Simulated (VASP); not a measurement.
# La (P6_3/mmc) in VASP: single point with PBE+U

Aim: the single point of La with PBE+U.

All numbers are computed with VASP 6.6.1; they aren't measurements. Logs are shortened: lines on timing, memory, paths and dates and some standing lists are left out, and cuts for length are marked.

### Step 1. The cell of the first run

Symmetry: P6_3/mmc, No. 194, hexagonal system. Conventional cell: a = 3.750 Å, b = 3.750 Å, c = 6.070 Å, α = 90.00°, β = 90.00°, γ = 120.00°. Within 4.9 Å of La (site symmetry -6m2) lie 12 La at 3.73 to 3.75 Å.

### Step 2. Single point, PBE+U

Input file INCAR:

```
SYSTEM = La
ALGO     = Normal         ! electronic algorithm
EDIFF    = 1E-6           ! SCF threshold, eV
ENCUT    = 520            ! plane-wave cutoff, eV
GGA      = PE             ! functional
ISIF     = 2              ! what is computed and relaxed
ISMEAR   = -1             ! smearing method
LASPH    = .True.         ! aspherical terms in the spheres
LCHARG   = .False.        ! write CHGCAR
LDAU     = .True.         ! DFT+U
LDAUJ    = 0            
LDAUL    = 3              ! shell
LDAUPRINT= 1            
LDAUTYPE = 2            
LDAUU    = 10.8           ! U, eV
LMAXMIX  = 6              ! l up to which the mixer works
LREAL    = .False.        ! projectors in reciprocal space
LWAVE    = .False.        ! write WAVECAR
NBANDS   = 18             ! bands
NELM     = 150            ! most SCF steps
PREC     = Accurate       ! precision mode
SIGMA    = 0.05           ! smearing width, eV
```

Input file KPOINTS:

```
k-points
0
Gamma
  12 12 6
  0 0 0
```

Input file POSCAR:

```
La
1.0
    3.7500000000      0.0000000000      0.0000000000
   -1.8750000000      3.2475952642      0.0000000000
    0.0000000000      0.0000000000      6.0700000000
La
2
Direct
    0.6666666667      0.3333333333      0.7500000000
    0.3333333333      0.6666666667      0.2500000000
```

Potentials or basis: VASP PAW PBE potentials, release 64 (La).

Launch:

```sh
> cat potpaw_PBE.64/La/POTCAR > POTCAR
> mpirun -np 1 vasp_std > vasp.out
```

OUTCAR:

```text
SYSTEM = La
   EDIFF = 1E-6
   ENCUT = 520
   GGA = PE
   ISIF = 2
   ISMEAR = -1
   LASPH = .True.
   LREAL = .False.
   NELM = 150
   PREC = Accurate

 ion  position               nearest neighbor table
   1  0.667  0.333  0.750-
   2  0.333  0.667  0.250-

  LATTYP: Found a hexagonal cell.
 ALAT       =     3.7500000000
 C/A-ratio  =     1.6186666667

  Lattice vectors:

 A1 = (   3.7500000000,   0.0000000000,   0.0000000000)
 A2 = (  -1.8750000000,   3.2475952642,   0.0000000000)
 A3 = (   0.0000000000,   0.0000000000,   6.0700000000)

Analysis of symmetry for initial positions (statically):
=====================================================================
 Subroutine PRICEL returns:
 Original cell was already a primitive cell.

 Routine SETGRP: Setting up the symmetry group for a
 hexagonal supercell.

 Subroutine GETGRP returns: Found 24 space group operations
 (whereof 12 operations were pure point group operations)
 out of a pool of 24 trial point group operations.

The static configuration has the point symmetry D_3d.
 The point group associated with its full space group is D_6h.

Analysis of symmetry for dynamics (positions and initial velocities):
=====================================================================
 Subroutine PRICEL returns:
 Original cell was already a primitive cell.

 Routine SETGRP: Setting up the symmetry group for a
 hexagonal supercell.

 Subroutine GETGRP returns: Found 24 space group operations
 (whereof 12 operations were pure point group operations)
 out of a pool of 24 trial point group operations.

The dynamic configuration has the point symmetry D_3d.
 The point group associated with its full space group is D_6h.

 Subroutine INISYM returns: Found 24 space group operations
 (whereof 12 operations are pure point group operations),
 and found     1 'primitive' translations

----------------------------------------------------------------------------------------

                                     Primitive cell

  volume of cell :      73.9234

  direct lattice vectors                    reciprocal lattice vectors
     3.750000000  0.000000000  0.000000000     0.266666667  0.153960072  0.000000000
    -1.875000000  3.247595264  0.000000000     0.000000000  0.307920144  0.000000000
     0.000000000  0.000000000  6.070000000     0.000000000  0.000000000  0.164744646

  length of vectors
     3.750000000  3.750000000  6.070000000     0.307920144  0.307920144  0.164744646

  position of ions in fractional coordinates (direct lattice)
     0.666666667  0.333333333  0.750000000
[... 155 lines left out ...]
  o =  0.0011  v =  0.0000  0.0000  0.0000  0.0000  0.0000  0.0000  0.0000  0.0000 -0.0043 -0.0000  0.0000  0.0000 -1.0000  0.0000      0.0000  0.0000  0.0000  0.0000  0.0000  0.0000  0.0000  0.0000  0.0000  0.0000  0.0000  0.0000  0.0000  0.0000
  o =  0.0013  v =  0.0000  0.0000  0.0000  0.0000  0.0000  0.0000  0.0000 -1.0000  0.0000 -0.0000  0.0000 -0.0000 -0.0000  0.0000      0.0000  0.0000  0.0000  0.0000  0.0000  0.0000  0.0000  0.0000  0.0000  0.0000  0.0000  0.0000  0.0000  0.0000
  o =  0.0013  v = -1.0000  0.0000 -0.0000  0.0000 -0.0000 -0.0000  0.0000  0.0000  0.0000  0.0000  0.0000  0.0000  0.0000  0.0000      0.0000  0.0000  0.0000  0.0000  0.0000  0.0000  0.0000  0.0000  0.0000  0.0000  0.0000  0.0000  0.0000  0.0000
  o =  0.0014  v =  0.0000  0.0000  0.0000  0.0000  0.0000  0.0000  0.0000  0.0000  0.0000 -0.0000  1.0000  0.0000  0.0000  0.0000      0.0000  0.0000  0.0000  0.0000  0.0000  0.0000  0.0000  0.0000  0.0000  0.0000  0.0000  0.0000  0.0000  0.0000
  o =  0.0014  v =  0.0000  0.0000 -0.0000  1.0000  0.0000  0.0000  0.0000  0.0000  0.0000  0.0000  0.0000  0.0000  0.0000  0.0000      0.0000  0.0000  0.0000  0.0000  0.0000  0.0000  0.0000  0.0000  0.0000  0.0000  0.0000  0.0000  0.0000  0.0000

atom =   2  type =  1  l = 3

 onsite density matrix

spin component  1

  0.0013 -0.0000  0.0000 -0.0000  0.0000  0.0000 -0.0000
 -0.0000  0.0011 -0.0000  0.0000  0.0000  0.0000 -0.0000
  0.0000 -0.0000  0.0005 -0.0000  0.0000 -0.0000 -0.0000
 -0.0000  0.0000 -0.0000  0.0014 -0.0000  0.0000 -0.0000
  0.0000  0.0000  0.0000 -0.0000  0.0005 -0.0000  0.0000
  0.0000  0.0000 -0.0000  0.0000 -0.0000  0.0011  0.0000
 -0.0000 -0.0000 -0.0000 -0.0000  0.0000  0.0000  0.0004

spin component  2

  0.0013 -0.0000  0.0000 -0.0000  0.0000  0.0000 -0.0000
 -0.0000  0.0011 -0.0000  0.0000  0.0000  0.0000 -0.0000
  0.0000 -0.0000  0.0005 -0.0000  0.0000 -0.0000 -0.0000
 -0.0000  0.0000 -0.0000  0.0014 -0.0000  0.0000 -0.0000
  0.0000  0.0000  0.0000 -0.0000  0.0005 -0.0000  0.0000
  0.0000  0.0000 -0.0000  0.0000 -0.0000  0.0011  0.0000
 -0.0000 -0.0000 -0.0000 -0.0000  0.0000  0.0000  0.0004

 occupancies and eigenvectors

  o =  0.0004  v = -0.0000 -0.0000 -0.0000 -0.0000  0.0000  0.0000 -1.0000  0.0000  0.0000  0.0000  0.0000  0.0000  0.0000  0.0000      0.0000  0.0000  0.0000  0.0000  0.0000  0.0000  0.0000  0.0000  0.0000  0.0000  0.0000  0.0000  0.0000  0.0000
  o =  0.0004  v =  0.0000  0.0000  0.0000  0.0000  0.0000  0.0000  0.0000 -0.0000 -0.0000 -0.0000 -0.0000  0.0000  0.0000 -1.0000      0.0000  0.0000  0.0000  0.0000  0.0000  0.0000  0.0000  0.0000  0.0000  0.0000  0.0000  0.0000  0.0000  0.0000
  o =  0.0005  v = -0.0000 -0.0000 -0.0001  0.0000  1.0000 -0.0000  0.0000  0.0000  0.0000  0.0000  0.0000  0.0000  0.0000  0.0000      0.0000  0.0000  0.0000  0.0000  0.0000  0.0000  0.0000  0.0000  0.0000  0.0000  0.0000  0.0000  0.0000  0.0000
  o =  0.0005  v =  0.0000  0.0000  0.0000  0.0000  0.0000  0.0000  0.0000 -0.0000 -0.0000 -0.0001  0.0000  1.0000 -0.0000  0.0000      0.0000  0.0000  0.0000  0.0000  0.0000  0.0000  0.0000  0.0000  0.0000  0.0000  0.0000  0.0000  0.0000  0.0000
  o =  0.0005  v =  0.0000  0.0000  0.0000  0.0000  0.0000  0.0000  0.0000  0.0000  0.0000 -1.0000 -0.0000 -0.0001 -0.0000  0.0000      0.0000  0.0000  0.0000  0.0000  0.0000  0.0000  0.0000  0.0000  0.0000  0.0000  0.0000  0.0000  0.0000  0.0000
  o =  0.0005  v =  0.0000  0.0000 -1.0000 -0.0000 -0.0001 -0.0000  0.0000  0.0000  0.0000  0.0000  0.0000  0.0000  0.0000  0.0000      0.0000  0.0000  0.0000  0.0000  0.0000  0.0000  0.0000  0.0000  0.0000  0.0000  0.0000  0.0000  0.0000  0.0000
  o =  0.0011  v =  0.0000 -0.4233  0.0000  0.0000 -0.0000 -0.9060 -0.0000  0.0000  0.0000  0.0000  0.0000  0.0000  0.0000  0.0000      0.0000  0.0000  0.0000  0.0000  0.0000  0.0000  0.0000  0.0000  0.0000  0.0000  0.0000  0.0000  0.0000  0.0000
  o =  0.0011  v =  0.0000  0.0000  0.0000  0.0000  0.0000  0.0000  0.0000  0.0000 -0.4233  0.0000  0.0000 -0.0000 -0.9060 -0.0000      0.0000  0.0000  0.0000  0.0000  0.0000  0.0000  0.0000  0.0000  0.0000  0.0000  0.0000  0.0000  0.0000  0.0000
  o =  0.0011  v = -0.0000 -0.9060  0.0000 -0.0000 -0.0000  0.4233  0.0000  0.0000  0.0000  0.0000  0.0000  0.0000  0.0000  0.0000      0.0000  0.0000  0.0000  0.0000  0.0000  0.0000  0.0000  0.0000  0.0000  0.0000  0.0000  0.0000  0.0000  0.0000
  o =  0.0011  v =  0.0000  0.0000  0.0000  0.0000  0.0000  0.0000  0.0000 -0.0000 -0.9060  0.0000 -0.0000 -0.0000  0.4233  0.0000      0.0000  0.0000  0.0000  0.0000  0.0000  0.0000  0.0000  0.0000  0.0000  0.0000  0.0000  0.0000  0.0000  0.0000
  o =  0.0013  v =  1.0000 -0.0000  0.0000 -0.0000  0.0000  0.0000 -0.0000  0.0000  0.0000  0.0000  0.0000  0.0000  0.0000  0.0000      0.0000  0.0000  0.0000  0.0000  0.0000  0.0000  0.0000  0.0000  0.0000  0.0000  0.0000  0.0000  0.0000  0.0000
  o =  0.0013  v =  0.0000  0.0000  0.0000  0.0000  0.0000  0.0000  0.0000  1.0000 -0.0000  0.0000 -0.0000  0.0000  0.0000 -0.0000      0.0000  0.0000  0.0000  0.0000  0.0000  0.0000  0.0000  0.0000  0.0000  0.0000  0.0000  0.0000  0.0000  0.0000
  o =  0.0014  v = -0.0000 -0.0000  0.0000 -1.0000  0.0000 -0.0000  0.0000  0.0000  0.0000  0.0000  0.0000  0.0000  0.0000  0.0000      0.0000  0.0000  0.0000  0.0000  0.0000  0.0000  0.0000  0.0000  0.0000  0.0000  0.0000  0.0000  0.0000  0.0000
  o =  0.0014  v =  0.0000  0.0000  0.0000  0.0000  0.0000  0.0000  0.0000 -0.0000 -0.0000  0.0000 -1.0000  0.0000 -0.0000  0.0000      0.0000  0.0000  0.0000  0.0000  0.0000  0.0000  0.0000  0.0000  0.0000  0.0000  0.0000  0.0000  0.0000  0.0000

 number of electron      21.9999996 magnetization

 Free energy of the ion-electron system (eV)
  ---------------------------------------------------
  ext. energy  EPLUGINS =         0.00000000
  ---------------------------------------------------
  free energy    TOTEN  =        -9.37160799 eV

  energy without entropy =       -9.34300526  energy(sigma->0) =       -9.35730662

 E-fermi :   8.0164     XC(G=0):  -9.5906

 val. band max:        8.0157553996   @ k =   0.3333   0.2500   0.5000
 cond. band min:       8.0288809838   @ k =   0.2500   0.1667   0.0000
 fundamental gap:      0.0131255841
 Fermi energy:         8.0164463884

 k-point     1 :       0.0000    0.0000    0.0000
  band No.  band energies     occupation
      1     -25.1142      2.00000
      2     -24.9117      2.00000
      3      -9.4441      2.00000
      4      -8.2502      2.00000
      5      -8.2502      2.00000
      6      -8.0665      2.00000
[... 481 lines left out ...]
      5      -8.8243      2.00000
      6      -8.4694      2.00000
[... 10 lines left out ...]
     17      11.7899      0.00000
     18      12.1034      0.00000

 [... further k-points ...]

------------------------ aborting loop because EDIFF is reached ----------------------------------------

  FORCE on cell =-STRESS in cart. coord.  units (eV):
  Direction    XX          YY          ZZ          XY          YZ          ZX
  --------------------------------------------------------------------------------------
  -------------------------------------------------------------------------------------
  Total        1.0519973      1.0519973      1.3018685      0.0000000      0.0000000     -0.0000000
  in kB       22.8004461     22.8004461     28.2160268      0.0000000      0.0000000     -0.0000000
  external PRESSURE =      24.6056397 kB  Pullay stress =       0.0000000 kB

 VOLUME and BASIS-vectors are now :
 -----------------------------------------------------------------------------
  energy-cutoff  :      520.00
  volume of cell :       73.92
      direct lattice vectors                 reciprocal lattice vectors
     3.750000000  0.000000000  0.000000000     0.266666667  0.153960072  0.000000000
    -1.875000000  3.247595264  0.000000000     0.000000000  0.307920144  0.000000000
     0.000000000  0.000000000  6.070000000     0.000000000  0.000000000  0.164744646

 POSITION                                       TOTAL-FORCE (eV/Angst)
 -----------------------------------------------------------------------------------
      1.87500      1.08253      4.55250        -0.000000      0.000000      0.000000
     -0.00000      2.16506      1.51750         0.000000     -0.000000      0.000000
 -----------------------------------------------------------------------------------
    total drift:                                0.000000     -0.000000      0.000000

  FREE ENERGIE OF THE ION-ELECTRON SYSTEM (eV)
  ---------------------------------------------------
  free  energy   TOTEN  =        -9.3716079871 eV

  energy  without entropy=       -9.3430052603  energy(sigma->0) =       -9.35730662
```

It took 53 s on 1 thread of Intel Xeon 6975P-C (Granite Rapids), shared host; peak memory 0.25 GiB.

What came out:

* Free energy: -9.3716 eV
* Pressure: 2.5 GPa
* Band gap on the k mesh: zero (bands 11 and 12 overlap by 1.76 eV)

Stress tensor (GPa, compression positive):
```
2.28 0.00 0.00
0.00 2.28 0.00
0.00 0.00 2.82
```

Eigenvalues of the final occupation matrices:
| site | spin | trace | eigenvalues |
| --- | --- | --- | --- |
| site 1 f | 1 | 0.01 | 0.00 0.00 0.00 0.00 0.00 0.00 0.00 |
| site 1 f | 2 | 0.01 | 0.00 0.00 0.00 0.00 0.00 0.00 0.00 |
| site 2 f | 1 | 0.01 | 0.00 0.00 0.00 0.00 0.00 0.00 0.00 |
| site 2 f | 2 | 0.01 | 0.00 0.00 0.00 0.00 0.00 0.00 0.00 |

Caveat: spin-orbit coupling is left out, which moves the levels of the heavy elements; U without spin polarisation on a metal has little footing; the U is typed as a test and isn't derived for this compound.
